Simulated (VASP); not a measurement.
**Shielding tensors and field gradients of Na2Te**

What are the shielding tensors of Na2Te? The cell is of the fluorite type, one of the forms listed for this formula, which need not be the common one. The start is a cell from a database of measured crystal structures.

Main program and level: VASP 6.6.1; LDA; plane waves and PAW (Te, Na_pv), in the first sound run; inputs show where later runs differ.

The database entry behind the starting cell differs from later determinations by our own check (0.1 to 0.3 % short, probably kX units), so it need not match the best structure at ambient conditions.

## (1) The structure

Symmetry: Fm-3m, No. 225, cubic system. Conventional cell: a = 7.314 Å, b = 7.314 Å, c = 7.314 Å, α = 90.00°, β = 90.00°, γ = 90.00°. Te has 8 Na at 3.17 Å nearest. Nearest to Na lie 4 Te at 3.17 Å. Farther neighbours and most contacts between anions are not listed.

As a file:

```cif
data_structure
_symmetry_space_group_name_H-M 'P 1'
_symmetry_Int_Tables_number 1
_cell_length_a 5.1718
_cell_length_b 5.1718
_cell_length_c 5.1718
_cell_angle_alpha 60.000
_cell_angle_beta 60.000
_cell_angle_gamma 60.000
_cell_volume 97.81
loop_
_atom_site_label
_atom_site_type_symbol
_atom_site_fract_x
_atom_site_fract_y
_atom_site_fract_z
_atom_site_occupancy
Te1 Te 0.00000 0.00000 0.00000 1
Na2 Na 0.75000 0.75000 0.75000 1
Na3 Na 0.25000 0.25000 0.25000 1
```

## (2) Ground state

A ground-state run shows first whether the cell has a gap, which the next steps need; its size sets how fine their mesh has to be.

The input, INCAR:

```
SYSTEM = Na2Te
PREC = Accurate
ENCUT = 400
EDIFF = 1E-07
NELM = 100
ISMEAR = 0
SIGMA = 0.01
LREAL = .FALSE.
ALGO = Normal
GGA = CA
NBANDS = 16
LORBIT = 11
LWAVE = .FALSE.
LCHARG = .FALSE.
KPAR = 2
```

The input, POSCAR:

```
Na2Te
1.0
    0.0000000000      3.6570000000      3.6570000000
    3.6570000000      0.0000000000      3.6570000000
    3.6570000000      3.6570000000      0.0000000000
Te Na
1 2
Direct
    0.0000000000      0.0000000000      0.0000000000
    0.7500000000      0.7500000000      0.7500000000
    0.2500000000      0.2500000000      0.2500000000
```

The input, KPOINTS:

```
Automatic mesh
0
Gamma
5 5 5
0 0 0
```

PAW data sets: Te and Na_pv (PBE family, release 64).

The run is started by

```sh
> mpirun -np 2 vasp_std
```

Output:

```text
[banner, memory and clock lines left out]
running    2 mpi-ranks, on    1 nodes
 distrk:  each k-point on    1 cores,    2 groups
 distr:  one band on    1 cores,    1 groups

 POSCAR found type information on POSCAR TeNa
 POSCAR found :  2 types and       3 ions
|                                                                             |
|               ----> ADVICE to this user running VASP <----                  |
|                                                                             |
|     You enforced a specific xc type in the INCAR file but a different       |
|     [... a line on the potential file left out ...]
|     I HOPE YOU KNOW WHAT YOU ARE DOING!                                     |
|                                                                             |

 LDA part: xc-table for (Slater(with rela. corr.)+CA(PZ))
 , standard interpolation
 POSCAR, INCAR and KPOINTS ok, starting setup
 FFT: planning ... GRIDC
 FFT: planning ... GRID_SOFT
 FFT: planning ... GRID
 WAVECAR not read
 entering main loop
       N       E                     dE             d eps       ncg     rms          rms(c)
DAV:   1     0.121874152470E+03    0.12187E+03   -0.85830E+03   336   0.979E+02
DAV:   2    -0.299711328301E+01   -0.12487E+03   -0.12281E+03   360   0.285E+02
DAV:   3    -0.977725208779E+01   -0.67801E+01   -0.67681E+01   384   0.750E+01
DAV:   4    -0.988703734344E+01   -0.10979E+00   -0.10977E+00   392   0.100E+01
DAV:   5    -0.989059959381E+01   -0.35623E-02   -0.35622E-02   416   0.159E+00    0.231E+00
DAV:   6    -0.955064033202E+01    0.33996E+00   -0.52139E-01   408   0.472E+00    0.139E+00
DAV:   7    -0.949336645398E+01    0.57274E-01   -0.22100E-01   368   0.235E+00    0.757E-01
DAV:   8    -0.949355007806E+01   -0.18362E-03   -0.10579E-02   336   0.103E+00    0.114E-01
DAV:   9    -0.949336416012E+01    0.18592E-03   -0.86087E-04   368   0.283E-01    0.623E-02
DAV:  10    -0.949348281584E+01   -0.11866E-03   -0.17144E-04   336   0.107E-01    0.334E-02
DAV:  11    -0.949348462160E+01   -0.18058E-05   -0.11004E-05   392   0.388E-02    0.127E-02
DAV:  12    -0.949348558514E+01   -0.96354E-06   -0.24020E-06   336   0.185E-02    0.465E-03
DAV:  13    -0.949348554208E+01    0.43061E-07   -0.14171E-07   312   0.237E-03
   1 F= -.94934855E+01 E0= -.94934855E+01  d E =-.198997E-42
```

The job ended after 6.4 s (2 MPI ranks of Intel Xeon Platinum 8375C at 2.90GHz (Ice Lake), shared host; peak memory 0.3 GiB; 12 s of CPU time).

Lines that name or quote the potential files are left out of all logs, and their timing lines are given in words.

Parts of OUTCAR (step 2):

```text
ion  position               nearest neighbor table
   1  0.000  0.000  0.000-   2 3.17   2 3.17   2 3.17   2 3.17   3 3.17   3 3.17   3 3.17   3 3.17

  LATTYP: Found a face centered cubic cell.
 ALAT       =     7.3140000000

 Subroutine GETGRP returns: Found 48 space group operations
 (whereof 48 operations were pure point group operations)

The static configuration has the point symmetry O_h .

 Found     10 irreducible k-points:

   k-points           NKPTS =     10   k-points in BZ     NKDIM =     10   number of bands    NBANDS=     16

   dimension x,y,z NGX =    36 NGY =   36 NGZ =   36
   dimension x,y,z NGXF=    72 NGYF=   72 NGZF=   72

   ENCUT  =  400.0 eV  29.40 Ry    5.42 a.u.   8.43  8.43  8.43*2*pi/ulx,y,z

   NELECT =      20.0000    total number of electrons

 k-points in reciprocal lattice and weights: Automatic mesh
   0.00000000  0.00000000  0.00000000       0.008
   0.20000000  0.00000000  0.00000000       0.064
   0.40000000  0.00000000  0.00000000       0.064
   0.20000000  0.20000000  0.00000000       0.048
   0.40000000  0.20000000  0.00000000       0.192
  -0.40000000  0.20000000  0.00000000       0.192
  -0.20000000  0.20000000  0.00000000       0.096
   0.40000000  0.40000000  0.00000000       0.048
  -0.40000000  0.40000000  0.00000000       0.096
  -0.40000000  0.40000000  0.20000000       0.192

 average (electrostatic) potential at core
       1 -91.4300       2 -47.6812       3 -47.6812

 E-fermi :   0.5506

 k-point     1 :       0.0000    0.0000    0.0000
  band No.  band energies     occupation
    ...
      6     -22.4442      2.00000
      7      -8.7521      2.00000
      8       0.4561      2.00000
      9       0.4561      2.00000
     10       0.4561      2.00000
     11       2.3049      0.00000
     12       6.0439      0.00000
     13       6.0439      0.00000
     14       6.0439      0.00000
     15       7.9405      0.00000
    ...

 k-point     2 :       0.2000    0.0000    0.0000
  band No.  band energies     occupation
    ...
      6     -22.4460      2.00000
      7      -8.6775      2.00000
      8      -0.4236      2.00000
      9       0.3833      2.00000
     10       0.3833      2.00000
     11       3.2516      0.00000
     12       5.8105      0.00000
     13       6.2151      0.00000
     14       6.2151      0.00000
     15       7.3912      0.00000
    ...

 k-point     3 :       0.4000    0.0000    0.0000
  band No.  band energies     occupation
    ...
      6     -22.4511      2.00000
      7      -8.5497      2.00000
      8      -1.2624      2.00000
      9       0.2756      2.00000
     10       0.2756      2.00000
     11       3.7253      0.00000
     12       5.8794      0.00000
     13       5.8794      0.00000
     14       6.2278      0.00000
     15       8.3976      0.00000
    ...

  Total       -1.0074773     -1.0074773     -1.0074773      0.0000000      0.0000000     -0.0000000
  in kB      -16.5021668    -16.5021668    -16.5021668      0.0000000      0.0000000     -0.0000000
  external PRESSURE =     -16.5021668 kB  Pullay stress =       0.0000000 kB

  energy-cutoff  :      400.00
  volume of cell :       97.81
      direct lattice vectors                 reciprocal lattice vectors
     0.000000000  3.657000000  3.657000000    -0.136724091  0.136724091  0.136724091
     3.657000000  0.000000000  3.657000000     0.136724091 -0.136724091  0.136724091
     3.657000000  3.657000000  0.000000000     0.136724091  0.136724091 -0.136724091

 POSITION                                       TOTAL-FORCE (eV/Angst)
 -----------------------------------------------------------------------------------
      0.00000      0.00000      0.00000        -0.000000      0.000000     -0.000000
      5.48550      5.48550      5.48550        -0.000000     -0.000000      0.000000
      1.82850      1.82850      1.82850         0.000000      0.000000      0.000000
 -----------------------------------------------------------------------------------
    total drift:                                0.000000      0.000000      0.000000

  FREE ENERGIE OF THE ION-ELECTRON SYSTEM (eV)
  ---------------------------------------------------
  free  energy   TOTEN  =        -9.4934855421 eV

  energy  without entropy=       -9.4934855421  energy(sigma->0) =       -9.49348554

 total charge
# of ion       s       p       d       tot
------------------------------------------
    1        1.345   2.105   0.002   3.452
    2        0.064   5.981   0.000   6.045
    3        0.064   5.981   0.000   6.045
--------------------------------------------------
tot          1.473  14.067   0.002  15.542

[... 3 further parts left out ...]
```

The gap is read on the k-mesh alone, so it is an upper bound where the band edges lie off the mesh. The PAW data sets were made with PBE, though LDA sets exist; this is a small mismatch.

This step gave:

```yaml
free_energy_toten: -9.493 eV
fermi_energy: 0.5506 eV
pressure: -1.650 GPa
gap_on_the_k_mesh: 1.849 eV
least_direct_gap_on_the_k_mesh: 1.849 eV
```

The cell has a gap of 1.85 eV on this mesh. Spin-orbit coupling is left out, which can shift or reorder these edges.

(Continued in part 2 of 3.)

[Lines on the potential files, build, host, timing and source positions are cut from VASP's logs without a mark.]

[Logs are printed without paths, hosts, clocks, repeated set-up lines and the standing remarks that a program may print on its own settings, such as how far it seeks lower states.]

[Hosts, paths, dates, database ids (printed as entryN), source tags and the programs' standing remarks are cut or masked in the printed files.]
